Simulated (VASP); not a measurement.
**I-terminated Si(111): relaxation, ionisation energy and affinity**

Where do the bulk band edges lie against the vacuum outside I-terminated Si(111)?

Program: VASP 6.6.1. Level of theory: PBEsol; plane waves and PAW (Si), in the first sound run; inputs show where later runs differ. Results are calculated unless marked as measured.

**What experiment says.**

For Si, diamond cubic (unstructured n-type silicon wafer, reference for black silicon, 300 K), “Enhanced near-infrared absorber: two-step fabricated structured black silicon and its device application” (2018, pmc:6179974) gives, by absorptance spectroscopy with Tauc analysis: band gap (indirect optical gap from Tauc plot of Kubelka-Munk function) 1.12 eV [Extrapolated Tauc tangent of Kubelka-Munk function at room temperature; phonon-assisted …].

This is a report of a sequence of runs, with most program output left out.

### Step 1. Starting point

Symmetry: Fd-3m, No. 227, cubic system. The conventional cell has a = 5.430 Å, b = 5.430 Å, c = 5.430 Å, α = 90.00°, β = 90.00°, γ = 90.00°. Si has 4 Si at 2.35 Å nearest.

As a file:

```cif
data_structure
_symmetry_space_group_name_H-M 'P 1'
_symmetry_Int_Tables_number 1
_cell_length_a 3.8396
_cell_length_b 3.8396
_cell_length_c 3.8396
_cell_angle_alpha 60.000
_cell_angle_beta 60.000
_cell_angle_gamma 60.000
_cell_volume 40.03
loop_
_atom_site_label
_atom_site_type_symbol
_atom_site_fract_x
_atom_site_fract_y
_atom_site_fract_z
_atom_site_occupancy
Si1 Si 0.00000 0.00000 0.00000 1
Si2 Si 0.25000 0.25000 0.25000 1
```

### Step 2. Relaxing the bulk crystal

The later steps need the crystal at this functional's own lattice; a raised cutoff keeps the stress reliable while the cell changes.

Input file INCAR:

```
SYSTEM = Si
PREC = Accurate
ENCUT = 350
EDIFF = 1E-06
NELM = 120
ISMEAR = 0
SIGMA = 0.03
LREAL = .FALSE.
ALGO = Normal
GGA = PS
NBANDS = 10
LORBIT = 11
LWAVE = .FALSE.
LCHARG = .FALSE.
KPAR = 4
LASPH = .TRUE.
IBRION = 2
NSW = 40
ISIF = 3
EDIFFG = -0.02
POTIM = 0.4
```

Input file POSCAR:

```
Si
1.0
    0.0000000000      2.7150000000      2.7150000000
    2.7150000000      0.0000000000      2.7150000000
    2.7150000000      2.7150000000      0.0000000000
Si
2
Direct
    0.0000000000      0.0000000000      0.0000000000
    0.2500000000      0.2500000000      0.2500000000
```

Input file KPOINTS:

```
Automatic mesh
0
Gamma
6 6 6
0 0 0
```

The projector-augmented-wave data sets are Si (PBE family, release 64).

The run is started by

```bash
mpirun -np 4 vasp_std
```

Run time: 5 s. Hardware: 4 MPI ranks of AMD EPYC 7R43, shared host; peak memory 0.38 GiB.

The PAW data sets were made with PBE, which is usual practice but a small mismatch for other functionals. The run keeps the 48 symmetry operations of its start, so it cannot find a distortion of lower symmetry.

The steps of the relaxation:

```tsv
step	energy less that of the first step (eV)	largest force (eV/Å)	pressure (GPa)	volume (Å³)
1	0.0000	0.0000	0.33	40.03
2	-0.0001	0.0000	-0.12	40.22
```

```tsv
conventional cell, symmetrised	before	after	change
a (Å)	5.430	5.439	+0.2 %
b (Å)	5.430	5.439	+0.2 %
c (Å)	5.430	5.439	+0.2 %
volume (Å³/atom)	20.01	20.11	+0.5 %
```

The relaxed structure:

```
Si
1.0
     0.00000    2.71936    2.71936
     2.71936    0.00000    2.71936
     2.71936    2.71936    0.00000
Si
2
Direct
  0.00000 0.00000 0.00000
  0.25000 0.25000 0.25000
```

Numbers from this step:

```
electronic cycles   : 15
electrons           : 8
free energy (TOTEN) : -11.47 eV
Fermi energy        : 5.888 eV
```

The run ended after 2 ionic steps, 0.000 eV below its first step, once forces and stress met EDIFFG = -0.02.

### Step 3. Band edges of the bulk

A static bulk run at the slab's cutoff gives the band edges and the core potentials that tie them to the slab.

Input file INCAR:

```
SYSTEM = Si
PREC = Normal
ENCUT = 320
EDIFF = 1E-06
NELM = 120
ISMEAR = 0
SIGMA = 0.03
LREAL = .FALSE.
ALGO = Normal
GGA = PS
NBANDS = 10
LORBIT = 11
LWAVE = .FALSE.
LCHARG = .FALSE.
KPAR = 4
LASPH = .TRUE.
```

Input file POSCAR:

```
Si
1.0
    0.0000000000      2.7193632736      2.7193632736
    2.7193632736      0.0000000000      2.7193632736
    2.7193632736      2.7193632736      0.0000000000
Si
2
Direct
    0.0000000000      0.0000000000      0.0000000000
    0.2500000000      0.2500000000      0.2500000000
```

Input file KPOINTS:

```
Automatic mesh
0
Gamma
14 14 14
0 0 0
```

The run is started by

```bash
mpirun -np 4 vasp_std
```

Wall time 6.2 s (4 MPI ranks); peak memory 0.39 GiB; 21 s of CPU time.

The gap is read on the k-mesh alone, so it is an upper bound where the band edges lie off the mesh.

This step gave:

* electronic cycles: 11
* free energy (TOTEN): -11.49 eV
* Fermi energy: 5.871 eV
* metallic: no
* gap on the k-mesh: 0.4662 eV
* least direct gap on the k-mesh: 2.517 eV

### Step 4. Surface relaxation

This step: PBEsol; plane waves and PAW (Si, H, I) (VASP 6.6.1).

System of this step: I-terminated Si(111). The cell holds 12 atoms: 10 Si, 1 H and 1 I. Its edges and angles: a = 3.846 Å, b = 3.846 Å, c = 33.245 Å, α = 90.0°, β = 90.0°, γ = 60.0°. It derives from Si. 10 layers of Si at this functional's lattice, I on top and H below. Vacuum lies along c.

All atoms relax at the fixed cell.

Input file INCAR:

```
SYSTEM = Si10HI
PREC = Normal
ENCUT = 320
EDIFF = 1E-05
NELM = 120
ISMEAR = 0
SIGMA = 0.03
LREAL = .FALSE.
ALGO = Fast
GGA = PS
NBANDS = 36
LORBIT = 11
LWAVE = .FALSE.
LCHARG = .FALSE.
KPAR = 4
LASPH = .TRUE.
IBRION = 2
NSW = 60
ISIF = 2
EDIFFG = -0.03
POTIM = 0.4
MAXMIX = 40
IDIPOL = 3
LDIPOL = .TRUE.
DIPOL = 0.5 0.5 0.488
```

Input file POSCAR:

```
Si10HI
1.0
    3.8457604225      0.0000000000      0.0000000000
    1.9228802113      3.3305262228      0.0000000000
    0.0000000000      0.0000000000     33.2452135033
Si H I
10 1 1
Direct
    0.3333333300      0.3333333300      0.2848530400
    0.6666666700      0.6666666700      0.3084658400
    0.6666666700      0.6666666700      0.3793042300
    0.0000000000      0.0000000000      0.4029170300
    0.0000000000      0.0000000000      0.4737554300
    0.3333333300      0.3333333300      0.4973682300
    0.3333333300      0.3333333300      0.5682066300
    0.6666666700      0.6666666700      0.5918194300
    0.6666666700      0.6666666700      0.6626578300
    0.0000000000      0.0000000000      0.6862706300
    0.3333333300      0.3333333300      0.2406361400
    0.0000000000      0.0000000000      0.7593638600
```

Input file KPOINTS:

```
Automatic mesh
0
Gamma
9 9 1
0 0 0
```

The projector-augmented-wave data sets are Si, H and I (PBE family, release 64).

The run is started by

```bash
mpirun -np 4 vasp_std
```

It took 88 s on 4 MPI ranks; peak memory 0.97 GiB.

The run keeps the 6 symmetry operations of its start, so it cannot find a distortion of lower symmetry.

The steps of the relaxation:

```tsv
step	energy less that of the first step (eV)	largest force (eV/Å)
1	0.0000	0.8536
2	-0.0148	0.3594
3	-0.0178	0.1009
4	-0.0178	0.0950
5	-0.0181	0.0226
```

The atoms that moved most (Å):

```tsv
atom	dx	dy	dz	length
Si1	0.000	0.000	0.023	0.023
H11	0.000	0.000	-0.018	0.018
Si10	0.000	0.000	-0.013	0.013
I12	0.000	0.000	0.007	0.007
```

Final coordinates:

```xyz
12
Lattice="3.8458 0.0000 0.0000 1.9229 3.3305 0.0000 0.0000 0.0000 33.2452" Properties=species:S:1:pos:R:3
Si    1.9229    1.1102    9.4931
Si    3.8458    2.2204   10.2538
Si    3.8458    2.2204   12.6075
Si    0.0000    0.0000   13.3950
Si    0.0000    0.0000   15.7499
Si    1.9229    1.1102   16.5350
Si    1.9229    1.1102   18.8899
Si    3.8458    2.2204   19.6759
Si    3.8458    2.2204   22.0348
Si    0.0000    0.0000   22.8024
H     1.9229    1.1102    7.9821
I     0.0000    0.0000   25.2519
```

Numbers from this step:

| Quantity | Value |
| --- | --- |
| electronic cycles | 41 |
| electrons | 48 |
| free energy (TOTEN) | -62.4947 eV |
| Fermi energy | 1.544 eV |
| dipole moment | 0, 0, 0.02251 e·Å |
| gap on the k-mesh | 0.264 eV |
| least direct gap on the k-mesh | 1.089 eV |

The run ended after 5 ionic steps, 0.018 eV below its first step, once the forces on the free atoms met EDIFFG = -0.03.

VASP counts the dipole in electrons times Å, so a positive number points the physical dipole along −c.

### Step 5. Potential and states of the slab

A static run writes the electrostatic potential without exchange and correlation (LVHAR), which is flat in the vacuum and gives the level to count from. The dipole correction cancels the field that unlike faces would set up across the vacuum.

Input file INCAR:

```
SYSTEM = Si10HI
PREC = Normal
ENCUT = 320
EDIFF = 1E-06
NELM = 120
ISMEAR = 0
SIGMA = 0.03
LREAL = .FALSE.
ALGO = Fast
GGA = PS
NBANDS = 36
LORBIT = 11
LWAVE = .FALSE.
LCHARG = .TRUE.
KPAR = 4
LASPH = .TRUE.
IDIPOL = 3
LDIPOL = .TRUE.
DIPOL = 0.5 0.5 0.488
LVHAR = .TRUE.
LVACPOTAV = .TRUE.
NEDOS = 1500
```

Input file POSCAR:

```
Si10HI
1.0
    3.8457604225      0.0000000000      0.0000000000
    1.9228802113      3.3305262228      0.0000000000
    0.0000000000      0.0000000000     33.2452135033
Si H I
10 1 1
Direct
    0.3333333300      0.3333333300      0.2855465439
    0.6666666700      0.6666666700      0.3084288945
    0.6666666700      0.6666666700      0.3792288495
    0.0000000000      0.0000000000      0.4029142227
    0.0000000000      0.0000000000      0.4737489373
    0.3333333300      0.3333333300      0.4973634183
    0.3333333300      0.3333333300      0.5682005543
    0.6666666700      0.6666666700      0.5918427030
    0.6666666700      0.6666666700      0.6627975706
    0.0000000000      0.0000000000      0.6858862642
    0.3333333300      0.3333333300      0.2400965292
    0.0000000000      0.0000000000      0.7595638324
```

KPOINTS is that of step 4.

Input file KPOINTS_OPT:

```
Line mode
14
Line-mode
Reciprocal
  0.00000000   0.00000000   0.00000000 GAMMA
  0.00000000  -0.50000000   0.00000000 M

  0.00000000  -0.50000000   0.00000000 M
  0.33333333  -0.33333333   0.00000000 K

  0.33333333  -0.33333333   0.00000000 K
  0.00000000   0.00000000   0.00000000 GAMMA
```

The run is started by

```bash
mpirun -np 4 vasp_std
```

Wall time 1.8 min (4 MPI ranks); peak memory 1.1 GiB.

Numbers from this step:

```yaml
electronic_cycles: 24
least_gap_on_mesh_and_path: 0.2648 eV
least_direct_gap_on_mesh_and_path: 1.090 eV
dipole_moment: 0, 0, 0.02166 e·Å
vacuum_levels: 5.907, 5.601 eV
ionisation_potentials_of_the_upper_and_lower_face: 4.494, 4.188 eV
electron_affinities_of_the_upper_and_lower_face: 4.229, 3.923 eV
```

Electronic bands along the path, in eV, zero at the valence-band top; v1 is the highest filled band, c1 the lowest empty one:

```tsv
point	v4	v3	v2	v1	c1	c2	c3	c4
Γ	-0.57	-0.57	0.00	0.00	1.09	1.24	1.48	1.79
0.46 of the way	-1.59	-1.39	-1.19	-0.43	0.90	1.15	1.46	1.75
M	-2.22	-2.03	-1.80	-0.89	0.28	0.55	0.66	1.02
0.46 of the way	-2.86	-2.40	-2.19	-1.52	0.82	1.68	1.93	2.11
K	-2.86	-2.80	-2.53	-2.25	1.26	1.50	1.61	2.17
0.46 of the way	-2.46	-2.08	-1.52	-1.04	1.56	1.75	2.17	2.61
Γ	-0.57	-0.57	0.00	0.00	1.09	1.24	1.48	1.79
```

Of the projections kept (Si, H, I), the largest for each band there; the rest of the weight can lie on other orbitals:

```tsv
point	v4	v3	v2	v1	c1	c2	c3	c4
Γ	Si 0.94	Si 0.94	I 0.74	I 0.74	Si 0.99	Si 0.98	Si 0.94	Si 0.94
M	Si 0.93	Si 0.88	Si 0.96	I 0.85	Si 0.99	Si 0.99	Si 0.86	Si 0.98
K	Si 0.91	Si 0.96	I 0.52	Si 0.53	Si 0.72	Si 0.89	Si 0.96	Si 0.74
Γ	Si 0.94	Si 0.94	I 0.74	I 0.74	Si 0.99	Si 0.98	Si 0.94	Si 0.94
```

The planar average of the electrostatic potential oscillates, so the rows of the table below give means over windows of 3.16 Å about each position, cut where the curve ends. Its maxima inside the range that stand out by 2 % of the span (Å: eV): 11.4: 1.51, 14.5: 1.50, 17.7: 1.53, 20.8: 1.53, 24.0: 1.89. Its minima: 9.9: -14.3, 13.0: -13.9, 16.2: -13.9, 19.3: -13.9, 22.4: -14.1, 25.3: -14.2.

Zero at the Fermi level. Table of planar average of the electrostatic potential by height; means over each step:

```tsv
height (Å)	planar average of the electrostatic potential (eV)
1.58	4.06
4.74	4.06
7.90	0.682
11.06	-6.41
14.22	-6.32
17.38	-6.32
20.54	-6.33
23.70	-6.80
26.86	0.552
30.02	4.36
```

Density of states in the PAW spheres, an atom over height of the layer and energy from the Fermi level.

Ten even steps from '0' (0.00 states/eV) to '9' (0.75 states/eV), each cell a mean:
```
000000000000
000000000000
000000000005
000000000109
000011010109
011222221117
022233333218
023333333336
034433333327
133433343337
133333322338
132233222238
132112222236
343222222224
000000000000
000111100011
000111111110
011000011110
011111121110
123332223220
023233332220
010110101000
```
Columns: height of the layer (Å) from 8 to 25.3 (not evenly spaced); rows upwards: energy from the Fermi level (eV) from -7.9 to 0.5.

Electrostatic potential energy in the ca plane at fractional y = 0.000, with atoms of Si and I within 0.2 Å of it. With pseudopotentials it is smooth inside the atoms' cores, unlike the true potential.

Values in eV, 6 rows by 16 columns, each cell a mean:
```
-32   3   4   4   4   2 -36 -37 -22 -72 -16   5   6   6   6   6
 -2   3   3   2   3   3  -3  -2   0 -13   2   6   6   6   6   6
 -1   2   1  -3   1   1  -1   3   5   5   6   6   6   6   6   6
 -1   2   1  -2   1   2   0   3   5   3   5   6   6   6   6   6
 -7   3   4   3   4   3  -9  -9  -5 -32  -2   5   6   6   6   6
-41   3   5   4   5   2 -46 -47 -29 -77 -22   5   6   6   6   6
```
Columns run along c (16.0 Å, from fractional 0.48 to 0.96 of the cell; values clipped at the 3rd and 97th percentile), rows up along a (3.8 Å). Atoms in or near the plane, at fractional coordinates: Si at (0.69, 0.00), I at (0.76, 0.00).

Valence density in the ca plane at fractional y = 0.000, with atoms of Si and I within 0.2 Å of it. It is the smooth field of the valence electrons, not physical close to the nuclei.

Values in e/Å³, 6 rows by 16 columns, each cell a mean:
```
0.31 0.09 0.04 0.06 0.04 0.10 0.30 0.31 0.56 0.33 0.41 0.02 0.00 0.00 0.00 0.00
0.33 0.11 0.11 0.20 0.10 0.12 0.34 0.23 0.25 0.48 0.18 0.01 0.00 0.00 0.00 0.00
0.23 0.13 0.22 0.45 0.20 0.14 0.23 0.10 0.06 0.11 0.04 0.00 0.00 0.00 0.00 0.00
0.25 0.13 0.19 0.39 0.18 0.13 0.25 0.13 0.09 0.17 0.06 0.01 0.00 0.00 0.00 0.00
0.36 0.10 0.08 0.14 0.07 0.11 0.37 0.28 0.35 0.60 0.26 0.01 0.00 0.00 0.00 0.00
0.24 0.09 0.03 0.05 0.03 0.09 0.23 0.28 0.60 0.06 0.44 0.03 0.00 0.00 0.00 0.00
```
Columns run along c (16.0 Å, from fractional 0.48 to 0.96 of the cell), rows up along a (3.8 Å). Atoms in or near the plane, at fractional coordinates: Si at (0.69, 0.00), I at (0.76, 0.00).

The map of layer states is cut here 0.5 eV above the Fermi level, so it leaves out the states above that.

The vacuum level lies 4.49 eV above the highest filled level at the upper face; the two faces differ by 0.31 eV, the step that the slab's dipole of 0.022 e·Å makes.

VASP counts the dipole in electrons times Å, so a positive number points the physical dipole along −c.

The program found no field-free point at its default tolerance, but its printed level agrees with the flat part of the planar average.

### Step 6. Lining up bulk and slab

This step: band edges against the vacuum, PBEsol; plane waves and PAW (VASP 6.6.1).

Derived from the runs above.

Numbers from this step:

| Property | Result |
| --- | --- |
| ionisation energy | 4.906 eV |
| offset spread | 0.007100 eV |
| bulk gap | 0.4662 eV |
| slab gap | 0.2648 eV |
| electron affinity | 4.439 eV |

The averaged core potentials of the four middle atoms lie -4.745 eV from those of the bulk run. The bulk valence top (5.746 eV), moved by that offset, is taken from the upper vacuum level (5.907 eV).

### Step 7. What came out

```json
{
 "ionisation energy": "4.91 eV",
 "electron affinity": "4.44 eV"
}
```

**Reading.** The bulk valence-band top lies 4.91 eV below the vacuum of I-terminated Si(111), and the conduction-band bottom 4.44 eV. The slab's least gap is 0.26 eV, against 0.47 eV in the bulk. Confinement widens it, surface states can narrow it, and the two gaps need not lie at the same wave vector; the faces' own affinities count to the slab's lowest empty state. The offsets of the four middle atoms spread by 0.01 eV; a shift common to all four would not show in it. The bulk edges are read on a mesh, so a band minimum between its points makes the gap too large and the affinity too small. One thickness was run. Semilocal band edges put the valence top too high and the gap too small.

Calculation against experiment:

| quantity | measured | PBEsol |
| --- | --- | --- |
| band gap (gap on the k-mesh) (eV) | 1.12 | 0.47 (-0.65 eV) |

Measured values from pmc:6179974 (2018).

How well it matches: The band gap is off by -0.65 eV. Local and semilocal functionals usually give gaps below the measured ones. The computed gap is read on a k-mesh, which can miss the band edges. An optical gap can lie under the band gap by the exciton's binding. Zero-point and thermal motion shift the measured gap.

[Lines on the potential files, build, host, timing and source positions are cut from VASP's logs without a mark.]

[Logs are printed without paths, hosts, clocks, repeated set-up lines and the standing remarks that a program may print on its own settings, such as how far it seeks lower states.]

[Hosts, paths, dates, database ids (printed as entryN), source tags and the programs' standing remarks are cut or masked in the printed files.]

[Runs that stopped without an error message from VASP are left out.]

[In band tables of VASP the shares of atoms and orbitals are scaled to a sum of 1 inside the atoms' spheres.]
